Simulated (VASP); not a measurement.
# BP: structure and properties in VASP, part 4 of 4

Aim: relax BP, then compute properties on the relaxed cell. The start is a cell from a database of measured crystal structures.

VASP 6.6.1; r2SCAN; plane waves and PAW (B, P).

So far, gap on the k-mesh (eV): step 2 (full relaxation (r2SCAN)) 1.44; step 5 (total and projected DOS (r2SCAN)) 1.47; step 7 (volume scan with r2SCAN) 1.35; step 8 (volume scan with r2SCAN (run 2)) 1.38.

## (10) Volume scan with r2SCAN (run 4)

Contents of INCAR:

```
SYSTEM = BP
PREC = Accurate
ENCUT = 420
EDIFF = 1E-06
NELM = 100
ISMEAR = 0
SIGMA = 0.05
LREAL = .FALSE.
ALGO = Normal
METAGGA = R2SCAN
LASPH = .TRUE.
NBANDS = 10
LORBIT = 11
LWAVE = .FALSE.
LCHARG = .FALSE.
KPAR = 2
ISIF = 2
```

Contents of POSCAR:

```
BP
1.0
    0.0000000000      2.2664321597      2.2664321597
    2.2664321597      0.0000000000      2.2664321597
    2.2664321597      2.2664321597      0.0000000000
B P
1 1
Direct
    0.0000000000      0.0000000000      0.0000000000
    0.2500000000      0.2500000000      0.2500000000
```

Contents of KPOINTS:

```
Automatic mesh
0
Gamma
7 7 7
0 0 0
```

The projector-augmented-wave data sets are B and P (PBE family, release 64).

Command:

```console
$ mpirun -np 2 vasp_std
```

Output:

```text
[... set-up lines as in an earlier step ...]
 entering main loop
       N       E                     dE             d eps       ncg     rms          rms(c)
[... 10 cycles as in an earlier step ...]
DAV:  11    -0.173044288361E+02   -0.44622E-06   -0.40869E-06   526   0.148E-02
   1 F= -.17304429E+02 E0= -.17304429E+02  d E =-.101615E-16
```

Elapsed: 5.8 s, on 2 MPI ranks of Intel Xeon Platinum 8375C at 2.90GHz (Ice Lake), shared host; peak memory 0.24 GiB; 10 s of CPU time.

From OUTCAR (step 10):

```text
  Total        0.0023209      0.0023209      0.0023209     -0.0000000      0.0000000      0.0000000
  in kB        0.1597023      0.1597023      0.1597023     -0.0000000      0.0000000      0.0000000
  external PRESSURE =       0.1597023 kB  Pullay stress =       0.0000000 kB

 POSITION                                       TOTAL-FORCE (eV/Angst)
 -----------------------------------------------------------------------------------
      0.00000      0.00000      0.00000         0.000000      0.000000      0.000000
      1.13322      1.13322      1.13322        -0.000000     -0.000000     -0.000000
 -----------------------------------------------------------------------------------
    total drift:                                0.000000      0.000000      0.000000

  FREE ENERGIE OF THE ION-ELECTRON SYSTEM (eV)
  ---------------------------------------------------
  free  energy   TOTEN  =       -17.3044288361 eV

  energy  without entropy=      -17.3044288361  energy(sigma->0) =      -17.30442884

[... 2 parts as in an earlier step ...]

[... 1 further part left out ...]
[key lines of the parts left out:]
E-fermi :   7.7093
```

The pressure falls from 3.58 to 0.02 GPa.

The run ends at a pressure of 0.02 GPa.

## (11) Volume scan with r2SCAN (run 5)

INCAR is that of step 10.

Contents of POSCAR:

```
BP
1.0
    0.0000000000      2.2814420816      2.2814420816
    2.2814420816      0.0000000000      2.2814420816
    2.2814420816      2.2814420816      0.0000000000
B P
1 1
Direct
    0.0000000000      0.0000000000      0.0000000000
    0.2500000000      0.2500000000      0.2500000000
```

KPOINTS is that of step 10.

Command:

```console
$ mpirun -np 2 vasp_std
```

Output:

```text
[... set-up lines as in an earlier step ...]
 entering main loop
       N       E                     dE             d eps       ncg     rms          rms(c)
DAV:   1     0.125935096875E+01    0.12594E+01   -0.35917E+03   408   0.629E+02
DAV:   2    -0.187097687185E+02   -0.19969E+02   -0.19073E+02   550   0.104E+02
DAV:   3    -0.191394662543E+02   -0.42970E+00   -0.42917E+00   498   0.142E+01
DAV:   4    -0.191410089401E+02   -0.15427E-02   -0.15425E-02   474   0.976E-01
[...]
DAV:   9    -0.172996682453E+02   -0.30837E-03   -0.59780E-04   474   0.198E-01    0.680E-02
DAV:  10    -0.172997389032E+02   -0.70658E-04   -0.75409E-05   462   0.717E-02    0.214E-02
DAV:  11    -0.172997395858E+02   -0.68259E-06   -0.41508E-06   526   0.156E-02
   1 F= -.17299740E+02 E0= -.17299740E+02  d E =-.537060E-20
```

Elapsed: 5.8 s, on 2 MPI ranks; peak memory 0.24 GiB; 10 s of CPU time.

From OUTCAR (step 11):

```text
  Total       -0.4787243     -0.4787243     -0.4787243      0.0000000      0.0000000      0.0000000
  in kB      -32.2951820    -32.2951820    -32.2951820      0.0000000      0.0000000      0.0000000
  external PRESSURE =     -32.2951820 kB  Pullay stress =       0.0000000 kB

 POSITION                                       TOTAL-FORCE (eV/Angst)
 -----------------------------------------------------------------------------------
      0.00000      0.00000      0.00000        -0.000000     -0.000000     -0.000000
      1.14072      1.14072      1.14072         0.000000      0.000000      0.000000
 -----------------------------------------------------------------------------------
    total drift:                                0.000000      0.000000      0.000000

  FREE ENERGIE OF THE ION-ELECTRON SYSTEM (eV)
  ---------------------------------------------------
  free  energy   TOTEN  =       -17.2997395858 eV

  energy  without entropy=      -17.2997395858  energy(sigma->0) =      -17.29973959

[... 1 part as in an earlier step ...]

[... 2 further parts left out ...]
[key lines of the parts left out:]
E-fermi :   7.5063
```

The pressure falls from 0.02 to -3.23 GPa.

The run ends at a pressure of -3.23 GPa.

## (12) Volume scan with r2SCAN (run 6)

INCAR is that of step 11.

Contents of POSCAR:

```
BP
1.0
    0.0000000000      2.2962570557      2.2962570557
    2.2962570557      0.0000000000      2.2962570557
    2.2962570557      2.2962570557      0.0000000000
B P
1 1
Direct
    0.0000000000      0.0000000000      0.0000000000
    0.2500000000      0.2500000000      0.2500000000
```

KPOINTS is that of step 11.

Command:

```console
$ mpirun -np 2 vasp_std
```

Output:

```text
[... set-up lines as in an earlier step ...]
 entering main loop
       N       E                     dE             d eps       ncg     rms          rms(c)
DAV:   1    -0.515751966507E-01   -0.51575E-01   -0.37155E+03   408   0.628E+02
DAV:   2    -0.186825427678E+02   -0.18631E+02   -0.17392E+02   586   0.103E+02
DAV:   3    -0.190991743335E+02   -0.41663E+00   -0.41541E+00   488   0.138E+01
DAV:   4    -0.191010780326E+02   -0.19037E-02   -0.19033E-02   488   0.991E-01
[...]
DAV:   9    -0.172859797625E+02   -0.31109E-03   -0.56130E-04   480   0.195E-01    0.652E-02
DAV:  10    -0.172860518421E+02   -0.72080E-04   -0.74354E-05   476   0.723E-02    0.216E-02
DAV:  11    -0.172860526625E+02   -0.82045E-06   -0.38879E-06   516   0.158E-02
   1 F= -.17286053E+02 E0= -.17286053E+02  d E =-.204850E-12
```

Wall time 5.6 s (2 MPI ranks); peak memory 0.24 GiB.

From OUTCAR (step 12):

```text
  Total       -0.9339298     -0.9339298     -0.9339298      0.0000000      0.0000000      0.0000000
  in kB      -61.7921522    -61.7921522    -61.7921522      0.0000000      0.0000000      0.0000000
  external PRESSURE =     -61.7921522 kB  Pullay stress =       0.0000000 kB

 POSITION                                       TOTAL-FORCE (eV/Angst)
 -----------------------------------------------------------------------------------
      0.00000      0.00000      0.00000        -0.000000     -0.000000     -0.000000
      1.14813      1.14813      1.14813         0.000000      0.000000      0.000000
 -----------------------------------------------------------------------------------
    total drift:                                0.000000      0.000000      0.000000

  FREE ENERGIE OF THE ION-ELECTRON SYSTEM (eV)
  ---------------------------------------------------
  free  energy   TOTEN  =       -17.2860526625 eV

  energy  without entropy=      -17.2860526625  energy(sigma->0) =      -17.28605266

[... 1 part as in an earlier step ...]

[... 2 further parts left out ...]
[key lines of the parts left out:]
E-fermi :   7.1977
```

The pressure falls from -3.23 to -6.18 GPa.

The run ends at a pressure of -6.18 GPa.

## (13) Volume scan with r2SCAN (run 7)

A prediction first. A parabola through the 6 pressures of evenly scaled cells so far, P = 0.01 -170.5 t +329 t² GPa with t = ln(V/V₁) and V₁ the volume at scale 1, gives -8.81 GPa at t = +0.0583.

INCAR is that of step 12.

Contents of POSCAR:

```
BP
1.0
    0.0000000000      2.3108832912      2.3108832912
    2.3108832912      0.0000000000      2.3108832912
    2.3108832912      2.3108832912      0.0000000000
B P
1 1
Direct
    0.0000000000      0.0000000000      0.0000000000
    0.2500000000      0.2500000000      0.2500000000
```

KPOINTS is that of step 12.

Command:

```console
$ mpirun -np 2 vasp_std
```

Output:

```text
[... set-up lines as in an earlier step ...]
 entering main loop
       N       E                     dE             d eps       ncg     rms          rms(c)
DAV:   1     0.453357156046E+00    0.45336E+00   -0.38766E+03   400   0.632E+02
DAV:   2    -0.186680783840E+02   -0.19121E+02   -0.18504E+02   564   0.102E+02
DAV:   3    -0.190535030655E+02   -0.38542E+00   -0.38473E+00   482   0.138E+01
DAV:   4    -0.190549700434E+02   -0.14670E-02   -0.14668E-02   510   0.967E-01
[...]
DAV:   9    -0.172641315965E+02   -0.31101E-03   -0.52773E-04   474   0.192E-01    0.623E-02
DAV:  10    -0.172642027187E+02   -0.71122E-04   -0.73992E-05   476   0.720E-02    0.215E-02
DAV:  11    -0.172642036683E+02   -0.94956E-06   -0.38684E-06   518   0.163E-02
   1 F= -.17264204E+02 E0= -.17264204E+02  d E =-.188841E-14
```

Run time: 6 s. Hardware: 2 MPI ranks; peak memory 0.24 GiB; 11 s of CPU time.

From OUTCAR (step 13):

```text
  Total       -1.3649683     -1.3649683     -1.3649683      0.0000000      0.0000000     -0.0000000
  in kB      -88.6072227    -88.6072227    -88.6072227      0.0000000      0.0000000     -0.0000000
  external PRESSURE =     -88.6072227 kB  Pullay stress =       0.0000000 kB

 POSITION                                       TOTAL-FORCE (eV/Angst)
 -----------------------------------------------------------------------------------
      0.00000      0.00000      0.00000        -0.000000      0.000000      0.000000
      1.15544      1.15544      1.15544         0.000000     -0.000000     -0.000000
 -----------------------------------------------------------------------------------
    total drift:                                0.000000      0.000000      0.000000

  FREE ENERGIE OF THE ION-ELECTRON SYSTEM (eV)
  ---------------------------------------------------
  free  energy   TOTEN  =       -17.2642036683 eV

  energy  without entropy=      -17.2642036683  energy(sigma->0) =      -17.26420367

[... 1 part as in an earlier step ...]

[... 2 further parts left out ...]
[key lines of the parts left out:]
E-fermi :   7.0016
```

The pressure falls from -6.18 to -8.86 GPa. The parabola predicted -8.81 GPa, +0.05 GPa off.

## (14) Comparing the runs

Times are for 2 MPI ranks of Intel Xeon Platinum 8375C at 2.90GHz (Ice Lake), shared host. The series side by side:

| no. | volume scale | energy above the lowest point (meV/atom) | pressure (GPa) | gap on the k-mesh (eV) | time | memory (GiB) |
| --- | --- | --- | --- | --- | --- | --- |
| 1 | 0.94 | 24.71 | 11.83 | 1.345 | 5.6 s | 0.24 |
| 2 | 0.96 | 10.67 | 7.511 | 1.378 | 5.6 s | 0.24 |
| 3 | 0.98 | 2.61 | 3.585 | 1.411 | 5.6 s | 0.24 |
| 4 | 1 | 0 | 0.01597 | 1.441 | 5.8 s | 0.24 |
| 5 | 1.02 | 2.34 | -3.230 | 1.471 | 5.8 s | 0.24 |
| 6 | 1.04 | 9.19 | -6.179 | 1.499 | 5.6 s | 0.24 |
| 7 | 1.06 | 20.11 | -8.861 | 1.526 | 6 s | 0.24 |

## (15) Fit for r2SCAN

This step: Birch-Murnaghan fit, r2SCAN; plane waves and PAW (VASP 6.6.1).

This step runs nothing: it gathers the runs above.

Numbers from this step:

* pressure derivative of the bulk modulus: 3.758
* r.m.s. error of the fit: 5.24e-6 eV/atom
* minimum inside the sampled range: yes
* bulk modulus: 170.0 GPa
* equilibrium volume of the fit: 11.64 Å³/atom

Table of energy above the fitted minimum by volume:

```csv
volume (Å³/atom),energy above the fitted minimum (eV/atom)
10.944,0.0247
11.176,0.0107
11.409,0.00260
11.642,-3.8e-6
11.875,0.00234
12.108,0.00918
12.341,0.0201
```

The fitted volume lies +0.02 % from the relaxed one.

## (16) What came out

```yaml
relaxed_volume: 11.64 Å³/atom
relaxed_conventional_cell_a_b_c: 4.533, 4.533, 4.533 Å
space_group_after_relaxing_within_0p02_a: F-43m (No. 216)
band_gap: 1.44 eV, indirect (least direct gap of that run 3.64 eV)
gap_among_the_points_of_the_dos_mesh_alone_an_upper_bound: 1.47 eV
highest_zone_centre_mode: 820 cm⁻¹
bulk_modulus_from_the_fit: 170 GPa
volume_from_the_fit: 11.6 Å³/atom
```

In words: With r2SCAN, BP relaxes to 11.64 Å³/atom in space group F-43m (held by the symmetry of the run), has an indirect gap of 1.44 eV and has a bulk modulus of 170 GPa. Against the listed cell the volume lies -0.3 %. Bands along the symmetry lines (r2SCAN): The path shows an indirect gap of 1.44 eV (valence top at Γ, conduction bottom between Γ and X). The least direct gap is 3.64 eV. Zone-centre phonons (r2SCAN): The highest mode in this list at Γ, 820.5 cm⁻¹, is mostly motion of B (74 % of the kinetic energy). Semilocal functionals usually underestimate gaps. Modes at Γ alone can't show that the crystal is stable at other wave vectors, and the LO-TO splitting is not included. No search among competing phases was made, and a listed structure need not be the one stable at ambient conditions. All values are for a static lattice at zero temperature.

[Lines on the potential files, build, host, timing and source positions are cut from VASP's logs without a mark.]

[Logs are printed without paths, hosts, clocks, repeated set-up lines and the standing remarks that a program may print on its own settings, such as how far it seeks lower states.]

[Hosts, paths, dates, database ids (printed as entryN), source tags and the programs' standing remarks are cut or masked in the printed files.]

[A measured line is paired with the nearest computed mode of its activity, which favours agreement.]

[In band tables of VASP the shares of atoms and orbitals are scaled to a sum of 1 inside the atoms' spheres.]
